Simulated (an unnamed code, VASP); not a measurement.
# HfO2 in two plane-wave programs, part 3 of 3

Aim: how closely do two programs agree when they are given the same cell, functional and k mesh? The cell is taken from a series of runs on this material, whose earlier steps may have relaxed, scaled, displaced or heated it; both programs get it as it stands.

VASP 6.6.1 and the unnamed code.

So far: Starting point; the unnamed code: zone-centre phonons, LDA; VASP: zone-centre phonons, LDA.

## (3) VASP: zone-centre phonons, LDA (continued)

Level of this step: LDA; plane waves and PAW (Hf_pv, O) (VASP).

Numbers of over 12 decimals in the logs are rounded to 6 here.

OUTCAR, selected parts (step 3):

```text
ion  position               nearest neighbor table
   1  0.278  0.043  0.208-   9 2.03  10 2.03   5 2.12  12 2.12   6 2.15   7 2.20   8 2.20   3 3.28
                             4 3.37   4 3.37   2 3.39   2 3.39   3 3.40   3 3.49
   2  0.722  0.543  0.292-  10 2.03   9 2.03   6 2.12  11 2.12   5 2.15   8 2.20   7 2.20   4 3.28
                             3 3.37   3 3.37   1 3.39   1 3.39   4 3.40   4 3.49
   3  0.722  0.957  0.792-  11 2.03  12 2.03   7 2.12  10 2.12   8 2.15   5 2.20   6 2.20   1 3.28
                             2 3.37   2 3.37   4 3.39   4 3.39   1 3.40   1 3.49
   4  0.278  0.457  0.708-  12 2.03  11 2.03   8 2.12   9 2.12   7 2.15   6 2.20   5 2.20   2 3.28
                             1 3.37   1 3.37   3 3.39   3 3.39   2 3.40   2 3.49
   5  0.446  0.759  0.481-   1 2.12   2 2.15   3 2.20   4 2.20
   6  0.554  0.259  0.019-   2 2.12   1 2.15   4 2.20   3 2.20
   7  0.554  0.241  0.519-   3 2.12   4 2.15   1 2.20   2 2.20
   8  0.446  0.741  0.981-   4 2.12   3 2.15   2 2.20   1 2.20
   9  0.073  0.341  0.338-   1 2.03   2 2.03   4 2.12
  10  0.927  0.841  0.162-   2 2.03   1 2.03   3 2.12
  11  0.927  0.659  0.662-   3 2.03   4 2.03   2 2.12
  12  0.073  0.159  0.838-   4 2.03   3 2.03   1 2.12

  LATTYP: Found a simple monoclinic cell.
 ALAT       =     5.0477972987
 B/A-ratio  =     1.0183910567
 C/A-ratio  =     1.0333787368
 COS(beta)  =    -0.1663865135

 Subroutine GETGRP returns: Found  4 space group operations
 (whereof  2 operations were pure point group operations)

The static configuration has the point symmetry S_2 .
 The point group associated with its full space group is C_2h.

 Found     30 irreducible k-points:

   k-points           NKPTS =     30   k-points in BZ     NKDIM =     30   number of bands    NBANDS=     56

   dimension x,y,z NGX =    40 NGY =   42 NGZ =   42
   dimension x,y,z NGXF=    80 NGYF=   84 NGZF=   84

   ENCUT  =  600.0 eV  44.10 Ry    6.64 a.u.  10.08 10.27 10.42*2*pi/ulx,y,z

   NELECT =      88.0000    total number of electrons

 k-points in reciprocal lattice and weights: Automatic mesh
   0.00000000  0.00000000  0.00000000       0.016
   0.25000000  0.00000000 -0.00000000       0.031
   0.50000000  0.00000000 -0.00000000       0.016
   0.00000000  0.25000000  0.00000000       0.031
   0.25000000  0.25000000 -0.00000000       0.062
   0.50000000  0.25000000 -0.00000000       0.031
   0.00000000  0.50000000  0.00000000       0.016
   0.25000000  0.50000000 -0.00000000       0.031
   0.50000000  0.50000000 -0.00000000       0.016
[...]
0.25000000  0.50000000  0.50000000       0.031
   0.50000000  0.50000000  0.50000000       0.016

 average (electrostatic) potential at core
       1 -37.6799       2 -37.6799       3 -37.6799       4 -37.6799       5 -71.5501
       6 -71.5501       7 -71.5501       8 -71.5501       9 -71.0824      10 -71.0824
      11 -71.0824      12 -71.0824

 Eigenvectors and eigenvalues of the dynamical matrix
 ----------------------------------------------------

   1 f  =   23.153265 THz   145.476256 2PiTHz  772.309798 cm-1    95.754168 meV
             X         Y         Z           dx          dy          dz
      1.223477  0.219801  1.069114    -0.032448    0.022031    0.010920
      3.395610  2.790117  1.493233    -0.032448   -0.022031    0.010920
      2.966911  4.920831  4.065902     0.032448   -0.022031   -0.010920
      0.794777  2.350515  3.641783     0.032448    0.022031   -0.010920
      1.840027  3.899197  2.471639     0.037115    0.178633    0.001241
      2.779060  1.328881  0.090708     0.037115   -0.178633    0.001241
      2.350360  1.241435  2.663377    -0.037115   -0.178633   -0.001241
      1.411327  3.811750  5.044308    -0.037115    0.178633   -0.001241
      0.078339  1.752063  1.737137     0.265899   -0.342436   -0.164586
      4.540748  4.322379  0.825209     0.265899    0.342436   -0.164586
      4.112049  3.388569  3.397879    -0.265899    0.342436    0.164586
     -0.350361  0.818253  4.309807    -0.265899   -0.342436    0.164586

   2 f  =   22.093901 THz   138.820074 2PiTHz  736.973211 cm-1    91.372992 meV
             X         Y         Z           dx          dy          dz
      1.223477  0.219801  1.069114     0.037839    0.012818    0.000058
      3.395610  2.790117  1.493233     0.037839   -0.012818    0.000058
      2.966911  4.920831  4.065902     0.037839    0.012818    0.000058
      0.794777  2.350515  3.641783     0.037839   -0.012818    0.000058
      1.840027  3.899197  2.471639     0.232848   -0.033958    0.050721
      2.779060  1.328881  0.090708     0.232848    0.033958    0.050721
      2.350360  1.241435  2.663377     0.232848   -0.033958    0.050721
      1.411327  3.811750  5.044308     0.232848    0.033958    0.050721
      0.078339  1.752063  1.737137    -0.359102    0.242715   -0.050941
      4.540748  4.322379  0.825209    -0.359102   -0.242715   -0.050941
      4.112049  3.388569  3.397879    -0.359102    0.242715   -0.050941
     -0.350361  0.818253  4.309807    -0.359102   -0.242715   -0.050941

   3 f  =   20.028596 THz   125.843382 2PiTHz  668.082062 cm-1    82.831582 meV
             X         Y         Z           dx          dy          dz
      1.223477  0.219801  1.069114     0.012767   -0.043889    0.000594
      3.395610  2.790117  1.493233    -0.012767   -0.043889   -0.000594
      2.966911  4.920831  4.065902    -0.012767    0.043889   -0.000594
      0.794777  2.350515  3.641783     0.012767    0.043889    0.000594
      1.840027  3.899197  2.471639    -0.104190    0.127278   -0.075825
      2.779060  1.328881  0.090708     0.104190    0.127278    0.075825
      2.350360  1.241435  2.663377     0.104190   -0.127278    0.075825
      1.411327  3.811750  5.044308    -0.104190   -0.127278   -0.075825
      0.078339  1.752063  1.737137    -0.362200    0.278441    0.079921
      4.540748  4.322379  0.825209     0.362200    0.278441   -0.079921
      4.112049  3.388569  3.397879     0.362200   -0.278441   -0.079921
     -0.350361  0.818253  4.309807    -0.362200   -0.278441    0.079921

   4 f  =   19.691462 THz   123.725105 2PiTHz  656.836473 cm-1    81.437307 meV
             X         Y         Z           dx          dy          dz
      1.223477  0.219801  1.069114     0.003815   -0.000540   -0.016320
      3.395610  2.790117  1.493233    -0.003815   -0.000540    0.016320
      2.966911  4.920831  4.065902     0.003815   -0.000540   -0.016320
      0.794777  2.350515  3.641783    -0.003815   -0.000540    0.016320
      1.840027  3.899197  2.471639     0.044096    0.081358   -0.447368
      2.779060  1.328881  0.090708    -0.044096    0.081358    0.447368
      2.350360  1.241435  2.663377     0.044096    0.081358   -0.447368
      1.411327  3.811750  5.044308    -0.044096    0.081358    0.447368
      0.078339  1.752063  1.737137     0.006371   -0.079464   -0.186176
      4.540748  4.322379  0.825209    -0.006371   -0.079464    0.186176
      4.112049  3.388569  3.397879     0.006371   -0.079464   -0.186176
     -0.350361  0.818253  4.309807    -0.006371   -0.079464    0.186176

   5 f  =   18.962486 THz   119.144811 2PiTHz  632.520436 cm-1    78.422504 meV
             X         Y         Z           dx          dy          dz
      1.223477  0.219801  1.069114     0.023666   -0.007395    0.004403
      3.395610  2.790117  1.493233     0.023666    0.007395    0.004403
      2.966911  4.920831  4.065902    -0.023666    0.007395   -0.004403
      0.794777  2.350515  3.641783    -0.023666   -0.007395   -0.004403
      1.840027  3.899197  2.471639    -0.083460    0.370737   -0.251757
      2.779060  1.328881  0.090708    -0.083460   -0.370737   -0.251757
      2.350360  1.241435  2.663377     0.083460   -0.370737    0.251757
      1.411327  3.811750  5.044308     0.083460    0.370737    0.251757
      0.078339  1.752063  1.737137    -0.183660    0.066407   -0.058584
      4.540748  4.322379  0.825209    -0.183660   -0.066407   -0.058584
      4.112049  3.388569  3.397879     0.183660   -0.066407    0.058584
     -0.350361  0.818253  4.309807     0.183660    0.066407    0.058584

   6 f  =   18.251171 THz   114.675493 2PiTHz  608.793551 cm-1    75.480746 meV
             X         Y         Z           dx          dy          dz
      1.223477  0.219801  1.069114    -0.018044   -0.038480   -0.032877
      3.395610  2.790117  1.493233     0.018044   -0.038480    0.032877
      2.966911  4.920831  4.065902    -0.018044   -0.038480   -0.032877
      0.794777  2.350515  3.641783     0.018044   -0.038480    0.032877
      1.840027  3.899197  2.471639     0.151876   -0.079806    0.009728
      2.779060  1.328881  0.090708    -0.151876   -0.079806   -0.009728
      2.350360  1.241435  2.663377     0.151876   -0.079806    0.009728
      1.411327  3.811750  5.044308    -0.151876   -0.079806   -0.009728
      0.078339  1.752063  1.737137    -0.399003    0.208404   -0.122258
      4.540748  4.322379  0.825209     0.399003    0.208404    0.122258
      4.112049  3.388569  3.397879    -0.399003    0.208404   -0.122258
     -0.350361  0.818253  4.309807     0.399003    0.208404    0.122258

   7 f  =   17.123174 THz   107.588074 2PiTHz  571.167595 cm-1    70.815725 meV
             X         Y         Z           dx          dy          dz
      1.223477  0.219801  1.069114     0.005768    0.008610   -0.028616
      3.395610  2.790117  1.493233    -0.005768    0.008610    0.028616
      2.966911  4.920831  4.065902    -0.005768   -0.008610    0.028616
      0.794777  2.350515  3.641783     0.005768   -0.008610   -0.028616
      1.840027  3.899197  2.471639     0.021770   -0.471953    0.059635
      2.779060  1.328881  0.090708    -0.021770   -0.471953   -0.059635
      2.350360  1.241435  2.663377    -0.021770    0.471953   -0.059635
      1.411327  3.811750  5.044308     0.021770    0.471953    0.059635
      0.078339  1.752063  1.737137    -0.091111    0.115890    0.023916
      4.540748  4.322379  0.825209     0.091111    0.115890   -0.023916
      4.112049  3.388569  3.397879     0.091111   -0.115890   -0.023916
     -0.350361  0.818253  4.309807    -0.091111   -0.115890    0.023916

   8 f  =   16.541089 THz   103.930729 2PiTHz  551.751349 cm-1    68.408418 meV
             X         Y         Z           dx          dy          dz
      1.223477  0.219801  1.069114    -0.019249   -0.013963    0.020850
      3.395610  2.790117  1.493233    -0.019249    0.013963    0.020850
      2.966911  4.920831  4.065902     0.019249    0.013963   -0.020850
      0.794777  2.350515  3.641783     0.019249   -0.013963   -0.020850
      1.840027  3.899197  2.471639     0.115580   -0.229984   -0.416485
      2.779060  1.328881  0.090708     0.115580    0.229984   -0.416485
      2.350360  1.241435  2.663377    -0.115580    0.229984    0.416485
      1.411327  3.811750  5.044308    -0.115580   -0.229984    0.416485
      0.078339  1.752063  1.737137     0.065009   -0.024838   -0.066676
    [... 421 further lines ...]
      4.112049  3.388569  3.397879     0.000098   -0.137717   -0.000068
     -0.350361  0.818253  4.309807    -0.000098   -0.137717    0.000068

 ELASTIC MODULI CONTR FROM IONIC RELAXATION (kBar)
 Direction    XX          YY          ZZ          XY          YZ          ZX
 --------------------------------------------------------------------------------
 XX       -1146.1433    -86.3283   -562.0586     -0.0000      0.0000    -12.5566
 YY         -86.3283   -151.6146     -2.8620      0.0000     -0.0000    -27.4036
 ZZ        -562.0586     -2.8620  -1447.2666      0.0000      0.0000    113.4336
 XY           0.0000      0.0000      0.0000   -413.0116     89.5779      0.0000
 YZ           0.0000     -0.0000      0.0000     89.5779   -222.0632     -0.0000
 ZX         -12.5566    -27.4036    113.4336      0.0000     -0.0000   -246.9531
 --------------------------------------------------------------------------------
```

## (4) Side by side

Known differences besides the potentials themselves: the two LDA forms differ slightly; fixed occupations in the unnamed code, narrow Gaussian smearing in VASP; the data sets hold 152 valence electrons in the unnamed code (on its PAW soft_1 files) and 88 in VASP; the cutoff is 420 eV in the unnamed code and 600 eV in VASP; VASP's log shows a relativistic correction to its local exchange, the unnamed code's none. Total energies have different zeros and are not compared.

Both answers:

```csv
quantity,unnamed code,VASP,difference
optical mode 1 (cm⁻¹),123.2,131.2,-6.02 %
optical mode 2 (cm⁻¹),131.8,132.9,-0.83 %
optical mode 3 (cm⁻¹),135.0,135.4,-0.33 %
optical mode 4 (cm⁻¹),135.7,136.4,-0.56 %
optical mode 5 (cm⁻¹),148.7,152.2,-2.33 %
optical mode 6 (cm⁻¹),167.8,168.2,-0.22 %
optical mode 7 (cm⁻¹),183.8,183.7,+0.06 %
optical mode 8 (cm⁻¹),235.9,239.0,-1.29 %
optical mode 9 (cm⁻¹),243.8,243.0,+0.33 %
optical mode 10 (cm⁻¹),253.9,254.6,-0.24 %
optical mode 11 (cm⁻¹),255.3,255.1,+0.07 %
optical mode 12 (cm⁻¹),255.4,261.6,-2.37 %
optical mode 13 (cm⁻¹),319.7,318.8,+0.27 %
optical mode 14 (cm⁻¹),331.2,336.1,-1.45 %
optical mode 15 (cm⁻¹),342.3,339.4,+0.86 %
optical mode 16 (cm⁻¹),345.5,343.7,+0.50 %
optical mode 17 (cm⁻¹),360.3,358.1,+0.61 %
optical mode 18 (cm⁻¹),389.9,388.4,+0.38 %
optical mode 19 (cm⁻¹),404.3,401.0,+0.84 %
optical mode 20 (cm⁻¹),404.7,404.1,+0.16 %
optical mode 21 (cm⁻¹),411.5,410.7,+0.20 %
optical mode 22 (cm⁻¹),492.4,492.1,+0.06 %
optical mode 23 (cm⁻¹),499.2,498.1,+0.22 %
optical mode 24 (cm⁻¹),510.3,509.6,+0.13 %
optical mode 25 (cm⁻¹),516.5,515.9,+0.12 %
optical mode 26 (cm⁻¹),552.7,551.8,+0.17 %
```

Modes are paired by rising frequency, not by their patterns, so a pair may set unlike modes beside each other; they are those without the splitting of longitudinal modes.

## (5) Results

```json
{
  "r.m.s. difference of the optical zone-centre modes, each program's sorted by frequency (zone-centre phonons, LDA)": "2.4 cm⁻¹",
  "difference in optical mode 1 (zone-centre phonons, LDA)": "-6.0 %"
}
```

What this shows: The r.m.s. difference of the optical zone-centre modes, each program's sorted by frequency is 2.4 cm⁻¹ (zone-centre phonons, LDA). The data sets hold unlike numbers of valence electrons (152 in the unnamed code and 88 in VASP), so part of the differences may come from the potentials. Among the rows given in per cent, the largest difference of the zone-centre phonons, LDA pair is in optical mode 1, -6.0 %. How closely two codes agree says nothing of how well the functional describes the real material.

Measured cost of the runs behind these results (LDA, HfO2, 12 atoms, k-mesh 4×4×4), on shared hosts:

| program | run | cutoff | supercell | hardware | wall time |
| --- | --- | --- | --- | --- | --- |
| VASP | DFPT phonons | 600 eV | – | 2 MPI ranks of Intel Xeon Platinum 8488C (Sapphire Rapids) | not given |
| unnamed code | finite-displacement phonons | 420 eV | 1×1×1 | 4 threads of Arm Neoverse V1 | 3.7 min |

[Lines on the potential files, build, host, timing and source positions are cut from VASP's logs without a mark.]

[Logs are printed without paths, hosts, clocks, repeated set-up lines and the standing remarks that a program may print on its own settings, such as how far it seeks lower states.]

[Hosts, paths, dates, database ids (printed as entryN), source tags and the programs' standing remarks are cut or masked in the printed files.]

[VASP runs that did not converge can be left out without a line of their own.]
